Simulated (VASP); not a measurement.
A run of VASP 6.6.1 is set up as follows.

INCAR

```
SYSTEM = Si4Cl
PREC = Accurate
ENCUT = 500
EDIFF = 1E-6
ISMEAR = 0
SIGMA = 0.2
LREAL = .FALSE.
LASPH = .TRUE.
NELM = 120
ALGO = Normal
ISIF = 2
LWAVE = .FALSE.
LCHARG = .FALSE.
GGA = PE
NBANDS = 20
GGA_COMPAT = .FALSE.
```

The input KPOINTS:

```
regular mesh
0
G
  4 4 3
  0 0 0
```

File POSCAR:

```
Si4Cl
1.0
    3.1351302226     -3.1335996208     -0.0367207131
    3.1351302226      3.1335996208     -0.0367207131
   -3.0696323724      0.0000000000      4.6029136272
Si Cl
4 1
Direct
    0.3711893022      0.3711893022      0.7425866288
    0.6288106978      0.6288106978      0.2574133712
    0.2504362568      0.7495637432      0.5000000000
    0.7495637432      0.2504362568      0.5000000000
    0.0000000000      0.0000000000      0.0000000000
```

Potentials or basis: VASP PAW PBE potentials, release 64 (Si, Cl).

Command:

```sh
$ cat potpaw_PBE.64/Si/POTCAR potpaw_PBE.64/Cl/POTCAR > POTCAR
$ mpirun -np 1 vasp_std > vasp.out
```

Estimate the band gap on the k mesh.

zero (an odd number of electrons rules out a gap without spin polarisation).

What does it give for the pressure?

0.0 GPa.

Forces in eV/Å, atoms in the order of the input:
```
Si  -0.007  0.000  0.043
Si   0.007  0.000 -0.043
Si   0.000 -0.004  0.000
Si   0.000  0.004  0.000
Cl   0.000  0.000  0.000
```

Caveat: the k points lie up to 0.46 Å⁻¹ apart, too coarse for converged energies and pressures of a metal; an odd number of electrons without spin polarisation forces a metal; a magnetic or distorted state may lie lower.

The PBE single point behind this (5 atoms in its input) took 19 s on one MPI rank of Intel Xeon Platinum 8259CL (Skylake/Cascade Lake). The host was shared with other jobs, which can slow a run.
